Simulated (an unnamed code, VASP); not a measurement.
# Cross-check of BAs between VASP and the unnamed code

One calculation is typed for both programs; each brings its own data sets. How far apart do they land? The cell is taken from a series of runs on this material, whose earlier steps may have relaxed, scaled, displaced or heated it; both programs get it as it stands.

Method: plane waves, with VASP 6.6.1 beside it; LDA, in the unnamed code.

### 1. The structure

Symmetry: F-43m, No. 216, cubic system. The conventional cell has a = 4.732 Å, b = 4.732 Å, c = 4.732 Å, α = 90.00°, β = 90.00°, γ = 90.00°. B has 4 As at 2.05 Å nearest. As has 4 B at 2.05 Å nearest. Farther neighbours are not listed.

Coordinates:

```cif
data_structure
_symmetry_space_group_name_H-M 'F-43m'
_symmetry_Int_Tables_number 216
_cell_length_a 4.7317
_cell_length_b 4.7317
_cell_length_c 4.7317
_cell_angle_alpha 90.000
_cell_angle_beta 90.000
_cell_angle_gamma 90.000
_cell_volume 105.94
loop_
_atom_site_label
_atom_site_type_symbol
_atom_site_symmetry_multiplicity
_atom_site_Wyckoff_symbol
_atom_site_fract_x
_atom_site_fract_y
_atom_site_fract_z
_atom_site_occupancy
B1 B 4 a 0.00000 0.00000 0.00000 1
As1 As 4 c 0.25000 0.25000 0.25000 1
```

### 2. The unnamed code: zone-centre phonons, LDA

The unnamed code runs on its PAW soft_1 files.

Second derivatives magnify differences that forces hide, and they need a tight electronic threshold.

The input, input.yaml:

```yaml
crystal:
  lattice:
    - [0.0, 2.3658309556, 2.3658309556]
    - [2.3658309556, 0.0, 2.3658309556]
    - [2.3658309556, 2.3658309556, 0.0]
  atoms:
    - { symbol: B, position: [0.0, 0.0, 0.0] }
    - { symbol: As, position: [0.75, 0.75, 0.75] }
total_charge: 0.002648
kpoints:
  mp_grid: { grid: [36, 36, 36] }
hamiltonian:
  xc: lda
  pseudopotentials: { kind: paw, paw: { folder: soft_1 }, xc_functional: pbe }
scf:
  occupations: { method: fermi_dirac, width: 0.03 }
output:
  eigenvalues: true
phonons:
  method: dfpt
```

On the command line:

```
dft run input.yaml --threads 8 --pin off --max-ram 16384MiB --backend cpu --events-out ev --progress --plain --runs-dir out
```

Numbers of over 12 decimals in the logs are rounded to 6 here.

The program printed:

```text
zone centre: on kpoints.mp_grid the ground state, and the responses unless they are solved on pairs of k-points, stand on 3349 of the mesh's 46656 k-points, reduced under 8 symmetry operations, with k and −k counted as one. Each operation leaves every solved displacement unchanged or reverses it
Engine: dft, aarch64-unknown-linux-gnu
Pseudopotentials: kind: paw
Pseudopotential: B, paw, valence charge 3, recommended cutoff 420 eV (normal), soft_1/B.paw
Pseudopotential: As, paw, valence charge 15, recommended cutoff 420 eV (normal), soft_1/As.paw
Functional definition: SPW92
  exchange = slater_x
  correlation = pw_c
Crystal: 2 atoms, lattice volume = 26.484 Å³
Basis set: ecut = 420 eV, 531 PW (Γ), exchange–correlation on 48×48×48 points (8 copies of the dense FFT grid, shifted against one another)
Bands: 13, of which v1, the nominal top of the filled ones, is band 9 counted from 1 (8 counted from 0)
Symmetry: 24 space group operations
k-points: 3349 of 46656 (irreducible under 8 space group operations, time reversal used)
Non-local potential: B, projectors of the file, l = 0: 2, l = 1: 2, l = 2: 1
Non-local potential: As, projectors of the file, l = 0: 2, l = 1: 2, l = 2: 3, l = 3: 1
PAW form: soft (Blöchl's): semilocal exchange-correlation on the pseudo side does not see the compensation charge
PAW frozen core: B, regenerated for the run's functional, and the local potential with it (the file was generated under x = pbe(κ = 0.804, μ = 0.219515), c = pbe(β = 0.066725))
PAW frozen core: As, regenerated for the run's functional, and the local potential with it (the file was generated under x = pbe(κ = 0.804, μ = 0.219515), c = pbe(β = 0.066725))
PAW one-centre angular grid: B, 110 points (default); XC on 64 Gauss nodes
PAW one-centre angular grid: As, 590 points (default); XC on 64 Gauss nodes
Initial density: superposition of atomic densities (chi_scale 0.1, normalization cell, long waves kept (reshape's long-wave potential 0.00 eV rms))
Initial wavefunctions: pseudopotential atomic-orbital guess
Functional: x = slater, c = lda
SCF iter   1: F=—  HF=-4924.266578 eV  |F-HF|=—  |Δ(HF+E_count)|=         —  Δρ=7.86e-2  dr2=2.10e0  ethr=3.10e-3  ⟨swp⟩=5.8  Hψ=250152  notcnv=0
preconditioner: auto → none  [metal: Δε(μ)=0.039 eV  Ē_g=12.667 eV  σ=0.030 eV  W_gap=0.31  n_scr=8 (ndim 8)  ℏωp=20.4 eV  f_vac=0.000  D(μ)=0.05/eV (n_scr^D=0)  sad-step TF]
SCF iter   2: F=—  HF=-4923.771558 eV  |F-HF|=—  |Δ(HF+E_count)|=   4.95e-1  Δρ=4.16e-2  dr2=5.80e-1  ethr=3.10e-3  ⟨swp⟩=2.0  Hψ=84470  notcnv=0
SCF iter   3: F=—  HF=-4923.576418 eV  |F-HF|=—  |Δ(HF+E_count)|=   1.95e-1  Δρ=8.19e-3  dr2=2.52e-2  ethr=3.10e-3  ⟨swp⟩=2.9  Hψ=72021  notcnv=0
SCF iter   4: F=—  HF=-4923.564201 eV  |F-HF|=—  |Δ(HF+E_count)|=   1.22e-2  Δρ=1.42e-3  dr2=3.58e-4  ethr=1.40e-4  ⟨swp⟩=2.6  Hψ=90971  notcnv=0
SCF iter   5: F=—  HF=-4923.564032 eV  |F-HF|=—  |Δ(HF+E_count)|=   1.69e-4  Δρ=5.85e-4  dr2=4.15e-5  ethr=1.99e-6  ⟨swp⟩=2.0  Hψ=75966  notcnv=0
SCF iter   6: F=—  HF=-4923.564061 eV  |F-HF|=—  |Δ(HF+E_count)|=   2.88e-5  Δρ=4.31e-5  dr2=3.25e-7  ethr=2.31e-7  ⟨swp⟩=1.6  Hψ=49537  notcnv=0
SCF iter   7: F=—  HF=-4923.564061 eV  |F-HF|=—  |Δ(HF+E_count)|=   6.71e-8  Δρ=5.35e-6  dr2=2.90e-9  ethr=1.81e-9  ⟨swp⟩=2.0  Hψ=71506  notcnv=0
SCF iter   8: F=—  HF=-4923.564061 eV  |F-HF|=—  |Δ(HF+E_count)|=   1.30e-9  Δρ=1.89e-7  dr2=8.29e-12  ethr=1.00e-12  ⟨swp⟩=4.7  Hψ=226718  notcnv=0
SCF iter   9: F=-4923.564061 eV  HF=-4923.564061 eV  |F-HF|=1.82e-12  |Δ(HF+E_count)|=  1.55e-11  Δρ=5.14e-8  dr2=4.01e-13  ethr=1.00e-12  ⟨swp⟩=5.0  Hψ=176308  notcnv=0
SCF 1 converged in 9 iterations: F = -4923.564061 eV  dr2 = 4.01e-13
  greatest PAW one-centre occupation: 0.999 electrons in one spin orbital (limit 2), on the As atom at site 1 (counted from 0), in its partial waves of l = 2
DFPT response loops at Γ: preconditioner auto → Kerker (q_TF=auto, 2.558 Å⁻¹) (partly filled bands, converged f_vac=0.000); β = 1.00, the filter's whole step (`scf.mixing.beta` (0.50) is not read by the response loops under this deck's `scf.mixing.preconditioner`; to damp them name `kerker` or `kerker_dos`, under which they read `scf.mixing.beta`, and type it under 1.00, their step now; both keys bind the ground state too); Broyden in place of MSR1
SCF converged after 9 iterations
Free energy (F): -4923.564061 eV
Harris-Foulkes:  -4923.564061 eV  (|F-HF|=1.82e-12)
Internal energy: -4923.563927 eV  (E = F + TS)
E sigma→0 (E₀):  -4923.563994 eV
Entropy (-TS):   -0.000134 eV (-0.067 meV/atom)
Fermi energy:    10.796017 eV
--- Per-component energies (eV) ---
  E_band       = -217.391613
  E_kinetic    = 148.529074
  E_local      = -1936.432130  (includes V_loc(G=0)·N_el)
  E_nonlocal   = -380.005835
  E_hartree    = 1093.314300
  E_xc         = -103.451126
  E_vxc        = -113.331813  (∫ρ·V_xc dr)
  E_paw        = -2005.328150  (= ΣΔE_a)
  E_vpaw       = -122.779511  (= ΣTr[D̂ρ^β])
  E_aug_tail   = -0.000004  (compensation charges beyond the density's cutoff)
  E_ewald      = -1742.311120
  E_core_change = 2.121063  (= ΣΔE_core)
  E_smearing   = -0.000134  (= −TS)
  E_closure    = 0.000000  (closes the sum)
  E_deformation_potential = 0.046191  (in the stress; not in F)
  Σ components = -4923.564061   (vs F -4923.564061, Δ=0.00e0)
--- Band table (eV; the first three rows and the last of 3349) ---
  k-point 0: bands = [... 5 lower, -4.7898, 10.8603, 10.8603, 10.8603, 14.1510, 14.1510, 14.1510, 15.8714]
  k-point 1: bands = [... 5 lower, -4.7768, 10.7197, 10.8326, 10.8326, 14.1871, 14.1871, 14.1926, 15.9383]
  k-point 2: bands = [... 5 lower, -4.7379, 10.3428, 10.7538, 10.7538, 14.2738, 14.2903, 14.2903, 16.1386]
  k-point 3348: bands = [... 5 lower, -0.3563, 2.8080, 5.1901, 5.4936, 16.0710, 16.8730, 17.6349, 18.0905]
--- Phonons (Γ-DFPT): 2 representative perturbations + reference, on 3349 of 46656 k-points (Σ response iterations 6) ---
  k mesh reduced under 8 symmetry operations, with k and −k counted as one. Each operation leaves every solved displacement unchanged or reverses it
  ASR residual: 2.921e-5 → 0.000e0 eV/Å²; symmetrization residual: 5.824e-7 eV/Å²
  ASR residual per site (eV/Å²): 2.92e-5 1.75e-6
  Γ frequencies (cm⁻¹): 0.00 0.00 0.00 675.00 675.00 675.00
  non-analytic LO–TO correction: not included (Born effective charges unavailable; polar crystals: no LO–TO splitting at Γ)
```

Elapsed: 98 s, on 8 threads of Arm Neoverse N1, shared host; peak memory 3.4 GiB.

Reading the cycles: dr2 is the Hartree energy of the density residual (eV), the measure of convergence; HF is the Harris–Foulkes estimate of the energy, which meets the free energy F at convergence.

### 3. VASP: zone-centre phonons, LDA

The same cell, functional (in two slightly different forms), mesh and smearing now go to VASP, with its own data sets.

Lines of VASP's logs that name or quote its potential files are left out.

The input, INCAR:

```
SYSTEM = BAs
PREC = Accurate
ENCUT = 500
EDIFF = 1E-08
NELM = 120
ISMEAR = -1
SIGMA = 0.03
LREAL = .FALSE.
ALGO = Normal
GGA = PW92
NELECT = 7.997352
NBANDS = 9
LORBIT = 11
LWAVE = .FALSE.
LCHARG = .FALSE.
ISIF = 2
IBRION = 8
LASPH = .TRUE.
GGA_COMPAT = .FALSE.
KPAR = 2
```

The input, POSCAR:

```
BAs
1.0
    0.0000000000      2.3658309556      2.3658309556
    2.3658309556      0.0000000000      2.3658309556
    2.3658309556      2.3658309556      0.0000000000
B As
1 1
Direct
    0.0000000000      0.0000000000      0.0000000000
    0.7500000000      0.7500000000      0.7500000000
```

The input, KPOINTS:

```
Automatic mesh
0
Gamma
36 36 36
0 0 0
```

PAW data sets: B and As (LDA family, release 64).

On the command line:

```
mpirun -np 2 vasp_std
```

The program printed:

```text
[banner, memory and clock lines left out]
running    2 mpi-ranks, on    1 nodes
 distrk:  each k-point on    1 cores,    2 groups
 distr:  one band on    1 cores,    1 groups

 POSCAR found type information on POSCAR B As
 POSCAR found :  2 types and       2 ions
|                                                                             |
|               ----> ADVICE to this user running VASP <----                  |
|                                                                             |
|     You enforced a specific xc type in the INCAR file but a different       |
|     [... a line on the potential file left out ...]
|     I HOPE YOU KNOW WHAT YOU ARE DOING!                                     |
|                                                                             |

 LDA part: xc-table for (Slater(with rela. corr.)+PW92), standard interpolation
 POSCAR, INCAR and KPOINTS ok, starting setup
 FFT: planning ... GRIDC
 FFT: planning ... GRID_SOFT
 FFT: planning ... GRID
 WAVECAR not read
 entering main loop
       N       E                     dE             d eps       ncg     rms          rms(c)
DAV:   1     0.108915348353E+02    0.10892E+02   -0.32397E+03 22344   0.654E+02
DAV:   2    -0.131907716422E+02   -0.24082E+02   -0.23036E+02 32536   0.108E+02
DAV:   3    -0.137255510250E+02   -0.53478E+00   -0.53287E+00 26006   0.176E+01
DAV:   4    -0.137270345438E+02   -0.14835E-02   -0.14834E-02 28664   0.961E-01
DAV:   5    -0.137270362212E+02   -0.16773E-05   -0.16777E-05 25195   0.289E-02BRMIX: very serious problems
 the old and the new charge density differ
 old charge density:     8.00000 new    7.99735
BRMIX: very serious problems
 the old and the new charge density differ
 old charge density:     8.00000 new    7.99735
    0.522E+00
DAV:   6    -0.130455870539E+02    0.68145E+00   -0.18952E+00 23428   0.663E+00    0.248E+00
DAV:   7    -0.129583749770E+02    0.87212E-01   -0.22795E-01 29170   0.276E+00    0.890E-01
DAV:   8    -0.129447969446E+02    0.13578E-01   -0.27105E-02 24425   0.963E-01    0.112E-01
DAV:   9    -0.129448051857E+02   -0.82411E-05   -0.68586E-04 25586   0.193E-01    0.606E-02
DAV:  10    -0.129448117252E+02   -0.65395E-05   -0.10281E-04 23270   0.631E-02    0.157E-02
DAV:  11    -0.129448129127E+02   -0.11875E-05   -0.14071E-06 28600   0.108E-02    0.136E-02
DAV:  12    -0.129448127275E+02    0.18519E-06   -0.95544E-07 23713   0.454E-03    0.191E-03
DAV:  13    -0.129448127313E+02   -0.37284E-08   -0.25798E-08 23716   0.143E-03
   1 F= -.12944813E+02 E0= -.12944746E+02  d E =-.134333E-03
 Linear response reoptimize wavefunctions to high precision
DAV:   1    -0.129448127305E+02    0.75897E-09   -0.55104E-09 24025   0.385E-04
DAV:   2    -0.129448127305E+02   -0.70486E-11   -0.11802E-10 11768   0.100E-04
 Linear response DOF=           2
 Linear response progress:
  Degree of freedom:   1/  2
       N       E                     dE             d eps       ncg     rms          rms(c)
RMM:   1    -0.439421341367E-01   -0.43942E-01    0.13178E-03269878   0.121E+00
RMM:   2    -0.411327474930E-01    0.28094E-02   -0.10773E-03180025   0.241E-01    0.107E-01
RMM:   3    -0.411809301986E-01   -0.48183E-04   -0.16803E-04184176   0.834E-02    0.556E-02
RMM:   4    -0.415024674974E-01   -0.32154E-03   -0.15671E-04178587   0.773E-02    0.755E-03
RMM:   5    -0.414803107557E-01    0.22157E-04   -0.24851E-07192289   0.832E-03    0.761E-04
RMM:   6    -0.414787789900E-01    0.15318E-05   -0.21055E-08190138   0.673E-04    0.281E-04
RMM:   7    -0.414780404884E-01    0.73850E-06   -0.11697E-08194985   0.281E-04    0.477E-05
RMM:   8    -0.414781789797E-01   -0.13849E-06   -0.17418E-08197228   0.454E-05    0.151E-05
RMM:   9    -0.414781400253E-01    0.38954E-07   -0.18577E-08201891   0.216E-05    0.179E-06
RMM:  10    -0.414781409738E-01   -0.94847E-09   -0.14744E-08178181   0.854E-06    0.614E-07
 first order change of Fermi-energy   0.65045E-04
 force on displaced ion       1 direction 1 : -16.199   0.000   0.000
 Linear response progress:
  Degree of freedom:   2/  2
       N       E                     dE             d eps       ncg     rms          rms(c)
RMM:   1    -0.400308798962E-01   -0.40031E-01    0.29621E-02276063   0.128E+00
RMM:   2    -0.378332649363E-01    0.21976E-02   -0.10562E-03183048   0.242E-01    0.101E-01
RMM:   3    -0.377432836860E-01    0.89981E-04   -0.24540E-05190156   0.308E-02    0.589E-02
RMM:   4    -0.378212459458E-01   -0.77962E-04   -0.22733E-05185595   0.330E-02    0.324E-03
RMM:   5    -0.378104018949E-01    0.10844E-04    0.24741E-07197031   0.294E-03    0.950E-04
RMM:   6    -0.378057421855E-01    0.46597E-05    0.23325E-07194772   0.482E-04    0.140E-04
RMM:   7    -0.378053256167E-01    0.41657E-06    0.10539E-07199664   0.149E-04    0.384E-05
RMM:   8    -0.378054015512E-01   -0.75934E-07    0.49993E-08204562   0.281E-05    0.148E-05
RMM:   9    -0.378054059331E-01   -0.43819E-08    0.51098E-08203300   0.137E-05    0.628E-07
 first order change of Fermi-energy   0.14842E-04
 force on displaced ion       2 direction 1 : -16.200   0.000   0.000
 Linear response finished
```

From OUTCAR (step 3):

```text
NELECT = 7.997352

 ion  position               nearest neighbor table
   1  0.000  0.000  0.000-   2 2.05   2 2.05   2 2.05   2 2.05
   2  0.750  0.750  0.750-   1 2.05   1 2.05   1 2.05   1 2.05

  LATTYP: Found a face centered cubic cell.
 ALAT       =     4.7316619112

 Subroutine GETGRP returns: Found 24 space group operations
 (whereof 24 operations were pure point group operations)

The static configuration has the point symmetry T_d .

 Found   1240 irreducible k-points:

   k-points           NKPTS =   1240   k-points in BZ     NKDIM =   1240   number of bands    NBANDS=      9

   dimension x,y,z NGX =    24 NGY =   24 NGZ =   24
   dimension x,y,z NGXF=    48 NGYF=   48 NGZF=   48

   ENCUT  =  500.0 eV  36.75 Ry    6.06 a.u.   6.10  6.10  6.10*2*pi/ulx,y,z

 k-points in reciprocal lattice and weights: Automatic mesh
   0.00000000  0.00000000  0.00000000       0.000
   0.02777778  0.00000000  0.00000000       0.000
   0.05555556  0.00000000  0.00000000       0.000
   0.08333333  0.00000000  0.00000000       0.000
   0.11111111  0.00000000  0.00000000       0.000
   0.13888889  0.00000000  0.00000000       0.000
   0.16666667  0.00000000  0.00000000       0.000
   0.19444444  0.00000000  0.00000000       0.000
   0.22222222  0.00000000  0.00000000       0.000
[...]
-0.27777778  0.50000000  0.22222222       0.000
  -0.25000000  0.50000000  0.25000000       0.000

 average (electrostatic) potential at core
       1 -31.5904       2 -51.7068

  Total        0.1128745      0.1128745      0.1128745     -0.0000000      0.0000000      0.0000000
  in kB        6.8284975      6.8284975      6.8284975     -0.0000000      0.0000000      0.0000000
  external PRESSURE =       6.8284975 kB  Pullay stress =       0.0000000 kB

  energy-cutoff  :      500.00
  volume of cell :       26.48
      direct lattice vectors                 reciprocal lattice vectors
     0.000000000  2.365830956  2.365830956    -0.211342234  0.211342234  0.211342234
     2.365830956  0.000000000  2.365830956     0.211342234 -0.211342234  0.211342234
     2.365830956  2.365830956  0.000000000     0.211342234  0.211342234 -0.211342234

 POSITION                                       TOTAL-FORCE (eV/Angst)
 -----------------------------------------------------------------------------------
      0.00000      0.00000      0.00000        -0.000000     -0.000000     -0.000000
      3.54875      3.54875      3.54875         0.000000      0.000000      0.000000
 -----------------------------------------------------------------------------------
    total drift:                               -0.000000     -0.000000     -0.000000

 Eigenvectors and eigenvalues of the dynamical matrix
 ----------------------------------------------------

   1 f  =   20.470722 THz   128.621339 2PiTHz  682.829780 cm-1    84.660065 meV
             X         Y         Z           dx          dy          dz
      0.000000  0.000000  0.000000    -0.690119    0.630580    0.000000
      3.548746  3.548746  3.548746     0.262157   -0.239539    0.000000

   2 f  =   20.470722 THz   128.621339 2PiTHz  682.829780 cm-1    84.660065 meV
             X         Y         Z           dx          dy          dz
      0.000000  0.000000  0.000000    -0.000000    0.000000   -0.934823
      3.548746  3.548746  3.548746    -0.000000    0.000000    0.355113

   3 f  =   20.470722 THz   128.621339 2PiTHz  682.829780 cm-1    84.660065 meV
             X         Y         Z           dx          dy          dz
      0.000000  0.000000  0.000000     0.630580    0.690119    0.000000
      3.548746  3.548746  3.548746    -0.239539   -0.262157    0.000000

   4 f/i=    0.000137 THz     0.000863 2PiTHz    0.004584 cm-1     0.000568 meV
             X         Y         Z           dx          dy          dz
      0.000000  0.000000  0.000000     0.352323    0.044430    0.000000
      3.548746  3.548746  3.548746     0.927478    0.116960    0.000000

   5 f/i=    0.000137 THz     0.000863 2PiTHz    0.004584 cm-1     0.000568 meV
             X         Y         Z           dx          dy          dz
      0.000000  0.000000  0.000000    -0.025235    0.200107   -0.292276
      3.548746  3.548746  3.548746    -0.066429    0.526776   -0.769408

   6 f/i=    0.000137 THz     0.000863 2PiTHz    0.004584 cm-1     0.000568 meV
             X         Y         Z           dx          dy          dz
      0.000000  0.000000  0.000000    -0.036568    0.289980    0.201692
      3.548746  3.548746  3.548746    -0.096264    0.763363    0.530948

 ELASTIC MODULI CONTR FROM IONIC RELAXATION (kBar)
 Direction    XX          YY          ZZ          XY          YZ          ZX
 --------------------------------------------------------------------------------
 XX          -0.0000     -0.0000      0.0000      0.0000     -0.0000      0.0000
 YY          -0.0000     -0.0000     -0.0000     -0.0000     -0.0000      0.0000
 ZZ           0.0000     -0.0000     -0.0000     -0.0000      0.0000     -0.0000
 XY           0.0000     -0.0000     -0.0000   -234.8513      0.0000      0.0000
 YZ          -0.0000     -0.0000      0.0000      0.0000   -234.8513      0.0000
 ZX           0.0000      0.0000     -0.0000      0.0000      0.0000   -234.8513
 --------------------------------------------------------------------------------
```

The cell is charged against a uniform background.

### 4. Differences

Known differences besides the potentials themselves: the cutoff is 420 eV in the unnamed code and 500 eV in VASP; VASP's log shows a relativistic correction to its local exchange, the unnamed code's none. Total energies have different zeros and are not compared.

Both answers:

| quantity | unnamed code | VASP | difference |
| --- | --- | --- | --- |
| optical mode 1 to 3 (cm⁻¹) | 675.0 | 682.8 | -1.15 % |

Modes are paired by rising frequency, not by their patterns, so a pair may set unlike modes beside each other; they are those without the splitting of longitudinal modes. The cell carries a charge of +0.002648 e against a uniform background, so its pressure also hangs on how the neutralising background is counted, and in a defect's cell a gap may be the spacing between its levels.

### 5. Outcome

```
r.m.s. difference of the optical zone-centre modes, each program's sorted by frequency (zone-centre phonons, LDA) : 7.8 cm⁻¹
difference in optical mode 1 to 3 (zone-centre phonons, LDA)                                                      : -1.1 %
```

**Reading.** The r.m.s. difference of the optical zone-centre modes, each program's sorted by frequency is 7.8 cm⁻¹ (zone-centre phonons, LDA). The data sets hold unlike numbers of valence electrons (17.9974 in the unnamed code and 7.9974 in VASP), so part of the differences may come from the potentials. Among the rows given in per cent, the largest difference of the zone-centre phonons, LDA pair is in optical mode 1 to 3, -1.1 %. Such differences can come from data sets, numerical settings and the points named under the comparisons, not from the functional's error against experiment.

[Lines on the potential files, build, host, timing and source positions are cut from VASP's logs without a mark.]

[Logs are printed without paths, hosts, clocks, repeated set-up lines and the standing remarks that a program may print on its own settings, such as how far it seeks lower states.]

[Hosts, paths, dates, database ids (printed as entryN), source tags and the programs' standing remarks are cut or masked in the printed files.]

[VASP runs that did not converge can be left out without a line of their own.]
